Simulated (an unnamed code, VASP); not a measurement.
## Co (Cobalt) in two plane-wave programs

Wanted: the spread between two codes on one cell, functional and k mesh. The structure shown comes from an earlier run, which isn't shown and may have moved the atoms alone.

Calculated with the unnamed code; plane waves, with VASP 6.6.1 beside it; LDA.

**1. Set-up**

Symmetry: P6_3/mmc, No. 194, hexagonal system. Conventional cell: a = 2.429 Å, b = 2.429 Å, c = 3.918 Å, α = 90.00°, β = 90.00°, γ = 120.00°. Co has 12 Co at 2.41 to 2.43 Å nearest.

**2. The unnamed code: elastic constants, LDA**

The unnamed code runs on its default PAW (the set named soft_2) files.

Elastic constants are differences of stresses under small strains, so they test the stress and the mesh.

Input file input.yaml:

```yaml
crystal:
  lattice:
    - [2.4292996145, 0.0, 0.0]
    - [-1.2146498072, 2.1038351795, 0.0]
    - [0.0, 0.0, 3.918372722]
  atoms:
    - { symbol: Co, position: [0.3333333333, 0.6666666667, 0.25], spin: 1.72 }
    - { symbol: Co, position: [0.6666666667, 0.3333333333, 0.75], spin: 1.72 }
kpoints:
  mp_grid: { grid: [21, 21, 12] }
hamiltonian:
  xc: lda
scf:
  occupations: { method: methfessel_paxton, width: 0.1 }
output:
  forces: true
  stress: true
  eigenvalues: true
  populations: true
magnetization:
  spin_polarized: true
elastic:
  mode: relaxed_ion
  stencil: two_point
  amplitude: 0.01
```

The run is started by

```sh
$ dft run input.yaml --threads 4 --pin off --max-ram 16384MiB --backend cpu --events-out ev --progress --plain --runs-dir out
```

Numbers of over 12 decimals in the logs are rounded to 6 here.

The log of the run:

```text
Engine: dft, aarch64-unknown-linux-gnu
Pseudopotentials: kind: paw
Pseudopotential: Co, paw, valence charge 17, recommended cutoff 420 eV (normal), Co.paw
Functional definition: SPW92
  exchange = slater_x
  correlation = pw_c
Crystal: 2 atoms, lattice volume = 20.026 Å³
Basis set: ecut = 420 eV, 391 PW (Γ)
Bands: 23, of which v1, the nominal top of the filled ones, is band 17 counted from 1 (16 counted from 0)
Symmetry: 24 space group operations
Space group: P63/mmc (ITA 194), of the structure as read, at distance tolerance 2.7e-5 Å
Magnetic group: BNS 194.263 (UNI 1493), of the structure as read, at distance tolerance 2.7e-5 Å
k-points: 336 of 5292
Non-local potential: Co, projectors of the file, l = 0: 3, l = 1: 2, l = 2: 3, l = 3: 1
PAW form: soft (Blöchl's): semilocal exchange-correlation on the pseudo side does not see the compensation charge
PAW frozen core: Co, regenerated for the run's functional, and the local potential with it (the file was generated under x = pbe(κ = 0.804, μ = 0.219515), c = pbe(β = 0.066725))
PAW one-centre angular grid: Co, 590 points (default); XC on 64 Gauss nodes
Initial density: superposition of atomic densities (chi_scale 0.1, normalization cell)
Starting moments: Σ|m| = 3.44 μB on 2 of 2 sites
Initial wavefunctions: pseudopotential atomic-orbital guess
Functional: x = slater, c = lda
SCF 1 converged in 12 iterations: F = -10125.536040 eV  dr2 = 7.63e-8
  greatest PAW one-centre occupation: 1.002 electrons in one spin orbital (limit 2), on the Co atom at site 1 (counted from 0), in its partial waves of l = 1
Initial density: read from a saved state, or passed on in memory by an earlier SCF of this step, an earlier step, the calling program or the single point that the run made first
Stability of the state it starts from, as read at its close in the collinear treatment: not read, because cold or Methfessel-Paxton smearing, or corrected tetrahedra, fill the levels in a way that the test cannot read (fill_not_monotonic); its run was given moments
Starting moments: Σ|m| = 3.44 μB on 2 of 2 sites; this step starts from the density that it was given
iter 1 solved again at ethr=4.15e-9 eV; its pass at ethr=3.10e-3 eV (dr2=1.41e-6 eV) is discarded
SCF iter   1: F=—  HF=-10125.536040 eV  |F-HF|=—  |Δ(HF+E_count)|=         —  Δρ=2.27e-5 (↑2.27e-5 ↓7.34e-6)  dr2=7.94e-8  dr2_m=1.76e-8  M=3.041 μB ∫|m|=3.235 μB  β_m=0.30  ethr=4.15e-9  ⟨swp⟩=4.1  Hψ=111868  notcnv=0
preconditioner: auto → none  [metal: Δε(μ)=0.004 eV  Ē_g=10.157 eV  σ=0.100 eV  W_gap=0.03  n_scr=2 (ndim 8)  ℏωp=35.2 eV  f_vac=0.000  D(μ)=1.46/eV (n_scr^D=22)]
SCF iter   2: F=—  HF=-10125.536040 eV  |F-HF|=—  |Δ(HF+E_count)|=   1.46e-8  S|Δr|=    0.00e0  Δρ=1.20e-5 (↑4.19e-6 ↓1.20e-5)  dr2=6.67e-9  dr2_m=1.09e-8  M=3.041 μB ∫|m|=3.235 μB  β_m=0.30  ethr=2.34e-10  ⟨swp⟩=2.2  Hψ=22293  notcnv=0
SCF iter   3: F=—  HF=-10125.536040 eV  |F-HF|=—  |Δ(HF+E_count)|=  5.35e-10  S|Δr|=    0.00e0  Δρ=7.00e-6 (↑7.00e-6 ↓6.40e-6)  dr2=5.69e-10  dr2_m=7.73e-9  M=3.041 μB ∫|m|=3.235 μB  β_m=0.62  ethr=1.96e-11  ⟨swp⟩=2.1  Hψ=21114  notcnv=0
SCF iter   4: F=—  HF=-10125.536040 eV  |F-HF|=—  |Δ(HF+E_count)|=   3.21e-9  S|Δr|=    0.00e0  Δρ=2.96e-6 (↑2.86e-6 ↓2.96e-6)  dr2=2.47e-10  dr2_m=1.31e-9  M=3.041 μB ∫|m|=3.235 μB  β_m=0.60  ethr=1.67e-12  ⟨swp⟩=2.1  Hψ=23251  notcnv=0
SCF iter   5: F=—  HF=-10125.536040 eV  |F-HF|=—  |Δ(HF+E_count)|=  4.27e-10  S|Δr|=    0.00e0  Δρ=6.39e-7 (↑6.39e-7 ↓5.58e-7)  dr2=4.98e-12  dr2_m=6.16e-11  M=3.041 μB ∫|m|=3.235 μB  β_m=0.72  ethr=7.25e-13 (applied; sched 1.00e-12)  ⟨swp⟩=2.4  Hψ=24211  notcnv=0
SCF iter   6: F=—  HF=-10125.536040 eV  |F-HF|=—  |Δ(HF+E_count)|=  1.46e-11  S|Δr|=    0.00e0  Δρ=7.85e-8 (↑2.77e-8 ↓7.85e-8)  dr2=3.00e-13  dr2_m=4.59e-13  M=3.041 μB ∫|m|=3.235 μB  β_m=0.78  ethr=1.47e-14 (applied; sched 1.00e-12)  ⟨swp⟩=2.0  Hψ=25580  notcnv=0
SCF iter   7: F=-10125.536040 eV  HF=-10125.536040 eV  |F-HF|=1.82e-12  |Δ(HF+E_count)|=  3.64e-12  S|Δr|=    0.00e0  Δρ=7.48e-9 (↑4.01e-9 ↓7.48e-9)  dr2=9.15e-15  dr2_m=1.64e-15  M=3.041 μB ∫|m|=3.235 μB  ethr=1.00e-12  ⟨swp⟩=3.8  Hψ=47266  notcnv=0
SCF 2 converged in 7 iterations: F = -10125.536040 eV  dr2 = 9.15e-15
Crystal: 2 atoms, lattice volume = 19.826 Å³
Basis set: ecut = 420 eV, 387 PW (Γ)
Symmetry: 8 space group operations
k-points: 847 of 5292
Initial density: handed on by an earlier stage of this run
Initial wavefunctions: pseudopotential atomic-orbital guess (no wavefunctions were taken with the density)
iter 1 solved again at ethr=2.42e-3 eV; its pass at ethr=3.10e-3 eV (dr2=8.23e-1 eV) is discarded
SCF iter   1: F=—  HF=-10125.738507 eV  |F-HF|=—  |Δ(HF+E_count)|=         —  Δρ=5.35e-2 (↑5.35e-2 ↓4.87e-2)  dr2=8.24e-1  dr2_m=3.50e-3  M=3.030 μB ∫|m|=3.216 μB  β_m=0.30  ethr=2.42e-3  ⟨swp⟩=1.0  Hψ=194894  notcnv=0
[...]
SCF iter   8: F=-10125.535277 eV  HF=-10125.535277 eV  |F-HF|=0.00e0  |Δ(HF+E_count)|=  1.82e-12  S|Δr|=    0.00e0  Δρ=1.04e-8 (↑1.04e-8 ↓9.81e-9)  dr2=3.51e-14  dr2_m=4.38e-15  M=3.041 μB ∫|m|=3.235 μB  ethr=1.00e-12  ⟨swp⟩=2.6  Hψ=232881  notcnv=0
SCF 19 converged in 8 iterations: F = -10125.535277 eV  dr2 = 3.51e-14
[...]
SCF 20 converged in 6 iterations: F = -10125.535277 eV  dr2 = 1.37e-14
relax step   3: F+E_penalty+E_count = -10125.53527744 eV  Δ(F+E_penalty+E_count) = -3.552e-9 eV  max|allowed force component| = 4.400e-6 eV/Å  Δτ_max = 0.0000 Å  (6 SCF iters, accepted)
iter 1 solved again at ethr=1.00e-12 eV; its pass at ethr=3.10e-3 eV (dr2=1.43e-14 eV) is discarded
SCF iter   1: F=—  HF=-10125.535277 eV  |F-HF|=—  |Δ(HF+E_count)|=         —  Δρ=1.22e-8 (↑9.92e-9 ↓1.22e-8)  dr2=1.37e-14  dr2_m=1.59e-14  M=3.041 μB ∫|m|=3.235 μB  β_m=0.30  ethr=1.00e-12  ⟨swp⟩=2.8  Hψ=287173  notcnv=0
SCF iter   2: F=-10125.535277 eV  HF=-10125.535277 eV  |F-HF|=0.00e0  |Δ(HF+E_count)|=  3.64e-12  S|Δr|=    0.00e0  Δρ=8.53e-9 (↑5.99e-9 ↓8.53e-9)  dr2=1.70e-15  dr2_m=8.66e-15  M=3.041 μB ∫|m|=3.235 μB  ethr=1.00e-12  ⟨swp⟩=4.1  Hψ=215506  notcnv=0
SCF 21 converged in 2 iterations: F = -10125.535277 eV  dr2 = 1.70e-15
SCF converged after 7 iterations
Stability not checked: this state was not tested for a lower state beside it, because cold or Methfessel-Paxton smearing, or corrected tetrahedra, fill the levels in a way that the test cannot read (fill_not_monotonic; see scf.lower_state_search)
Magnetization: 3.0409 μB (18.5205 up, 15.4795 down)
Absolute magnetization: 3.2361 μB (∫|ρ↑−ρ↓|, with the PAW one-centre terms)
Spin contamination: 0.0315 ħ² per cell (⟨S²⟩ above its minimum at these occupations)
Per-site moments (μB) at R_I (Å): [(1.565759, 0.993909), (1.565759, 0.993909)]
Free energy (F): -10125.536040 eV
Harris-Foulkes:  -10125.536040 eV  (|F-HF|=1.82e-12)
Internal energy: -10125.536460 eV  (E = F + TS)
E sigma→0 (E₀):  -10125.536145 eV
Entropy (-TS):   0.000419 eV (0.210 meV/atom)
Fermi energy:    20.079357 eV
--- Per-component energies (eV) ---
  E_band       = -434.516346
  E_kinetic    = 912.822864
  E_local      = -5443.173195  (includes V_loc(G=0)·N_el)
  E_nonlocal   = 918.513095
  E_hartree    = 2283.902362
  E_xc         = -317.053855
  E_vxc        = -411.629847  (∫ρ·V_xc dr)
  E_paw        = -2905.193641  (= ΣΔE_a)
  E_vpaw       = -978.854064  (= ΣTr[D̂ρ^β])
  E_aug_tail   = 0.000067  (compensation charges beyond the density's cutoff)
  E_ewald      = -5576.190659
  E_core_change = 0.836501  (= ΣΔE_core)
  E_smearing   = 0.000419  (= −TS)
  E_closure    = 0.000000  (closes the sum)
  Σ components = -10125.536040   (vs F -10125.536040, Δ=0.00e0)
--- Forces (eV/Å), atoms counted from 1 ---
  atom   1  Co     0.00000000     0.00000000    -0.00000000
  atom   2  Co    -0.00000000    -0.00000000     0.00000000
  max |Σ_I F_I| component: 4.63e-18 eV/Å
--- Stress (GPa, compression-positive) ---
       -0.002470      -0.000000       0.000000
       -0.000000      -0.002470      -0.000000
        0.000000      -0.000000      -0.001055
  P = ⅓ Tr σ = -0.0020 GPa (-0.020 kbar)
--- Band table (eV; the first three rows and the last of 672) ---
  k-point 0 ↑: bands = [... 13 lower, 17.8385, 17.8385, 18.2415, 18.2415, 19.5316, 19.5316, 19.9138, 27.2228, ... 2 higher]
  k-point 1 ↑: bands = [... 13 lower, 17.8153, 17.8153, 18.2952, 18.2952, 19.5282, 19.5282, 19.6251, 27.6510, ... 2 higher]
  k-point 2 ↑: bands = [... 13 lower, 17.7513, 17.7513, 18.4329, 18.4329, 18.9411, 19.5139, 19.5139, 28.7659, ... 2 higher]
  k-point 335 ↓: bands = [... 13 lower, 18.1565, 19.8071, 19.8071, 21.2419, 21.2419, 26.9677, 26.9677, 28.7741, ... 2 higher]
--- Elastic constants: 3 strain directions × 2 members + reference (group order 24) ---
  dense FFT box of the reference and of every strained cell: 18×18×27
  strains applied: 11, 33, 23; error gains: componentwise 1.00 (the most a stress slope's error grows in a printed constant), spectral 1.41 (1 for all six strains in a standard setting)
  C = ∂σ_k/∂η_j (tension-positive GPa; Voigt order 11 22 33 23 13 12):
       469.999    210.494    152.912      0.000      0.000     -0.000
       210.494    469.999    152.912      0.000      0.000     -0.000
       153.192    153.192    520.982      0.000      0.000      0.000
        -0.000      0.000     -0.000    122.000      0.000     -0.000
         0.000     -0.000     -0.000     -0.000    122.000     -0.000
         0.000     -0.000     -0.000     -0.000     -0.000    129.752
  reference stress σ⁰ (GPa):      0.002      0.002      0.001      0.000     -0.000      0.000
  C* (energy form; C + prestress term) asymmetry max|C*_kj − C*_jk| = 2.793e-1 GPa — a small one proves nothing (zero by symmetry where the batch's group is 432, −43m or m−3m); a large one is finite-difference/SCF noise where every solve meets its electron count
  moduli (Voigt/Reuss/Hill, GPa): K = 277.13/277.12/277.13   G = 137.71/134.37/136.04   E = 350.72   ν = 0.289
  mechanically stable: yes (min eigenvalue of sym C = 122.00 GPa)
  strain η (Voigt 11):  stress-route row diagonal C_11 = 470.00 GPa, energy-path curvature d²(F+E_count+ΔE)/dδ²/Ω₀ = 469.72 GPa
         δ    σ_11 (GPa)             F (eV)   n_scf  n_hpsi   n_pw
    -1.000e-2      -4.9147      -10125.5330193       2  327910    399   relax 3 steps, max|allowed force component| 1.04e-5 eV/Å
     1.000e-2       4.4853      -10125.5331885       2  326292    411   relax 3 steps, max|allowed force component| 1.39e-6 eV/Å
  strain η (Voigt 33):  stress-route row diagonal C_33 = 520.98 GPa, energy-path curvature d²(F+E_count+ΔE)/dδ²/Ω₀ = 521.20 GPa
         δ    σ_33 (GPa)             F (eV)   n_scf  n_hpsi   n_pw
    -1.000e-2      -5.3721      -10125.5327242       9  297235    396   relax 0 steps, max|allowed force component| 2.78e-17 eV/Å
     1.000e-2       5.0475      -10125.5328482       9  273132    407   relax 0 steps, max|allowed force component| 6.94e-17 eV/Å
  strain η (Voigt 23):  stress-route row diagonal C_44 = 122.00 GPa, energy-path curvature d²(F+E_count+ΔE)/dδ²/Ω₀ = 122.02 GPa
         δ    σ_23 (GPa)             F (eV)   n_scf  n_hpsi   n_pw
    -1.000e-2      -1.2200      -10125.5352774       2  543239    403   relax 4 steps, max|allowed force component| 2.21e-5 eV/Å
     1.000e-2       1.2200      -10125.5352774       2  541795    403   relax 3 steps, max|allowed force component| 4.40e-6 eV/Å
--- Löwdin populations: 2 sites ---
  site symbol       q [e]    m [muB]
     0     Co     16.7917     1.5652
     1     Co     16.7917     1.5652
  spilling = 0.012256 (of n_electrons = 34.000000)
```

Wall time 3.4 min (4 threads of Arm Neoverse V2, shared host); peak memory 1.2 GiB.

In the SCF lines HF is the Harris–Foulkes energy and dr2 the Hartree energy of the density residual, in eV; the loop may stop once dr2 is under the threshold and the program's other checks hold. Hψ counts applications of the Hamiltonian.

[end of part 1 of 2]

[Lines on the potential files, build, host, timing and source positions are cut from VASP's logs without a mark.]

[Logs are printed without paths, hosts, clocks, repeated set-up lines and the standing remarks that a program may print on its own settings, such as how far it seeks lower states.]

[Hosts, paths, dates, database ids (printed as entryN), source tags and the programs' standing remarks are cut or masked in the printed files.]

[VASP runs that did not converge can be left out without a line of their own.]
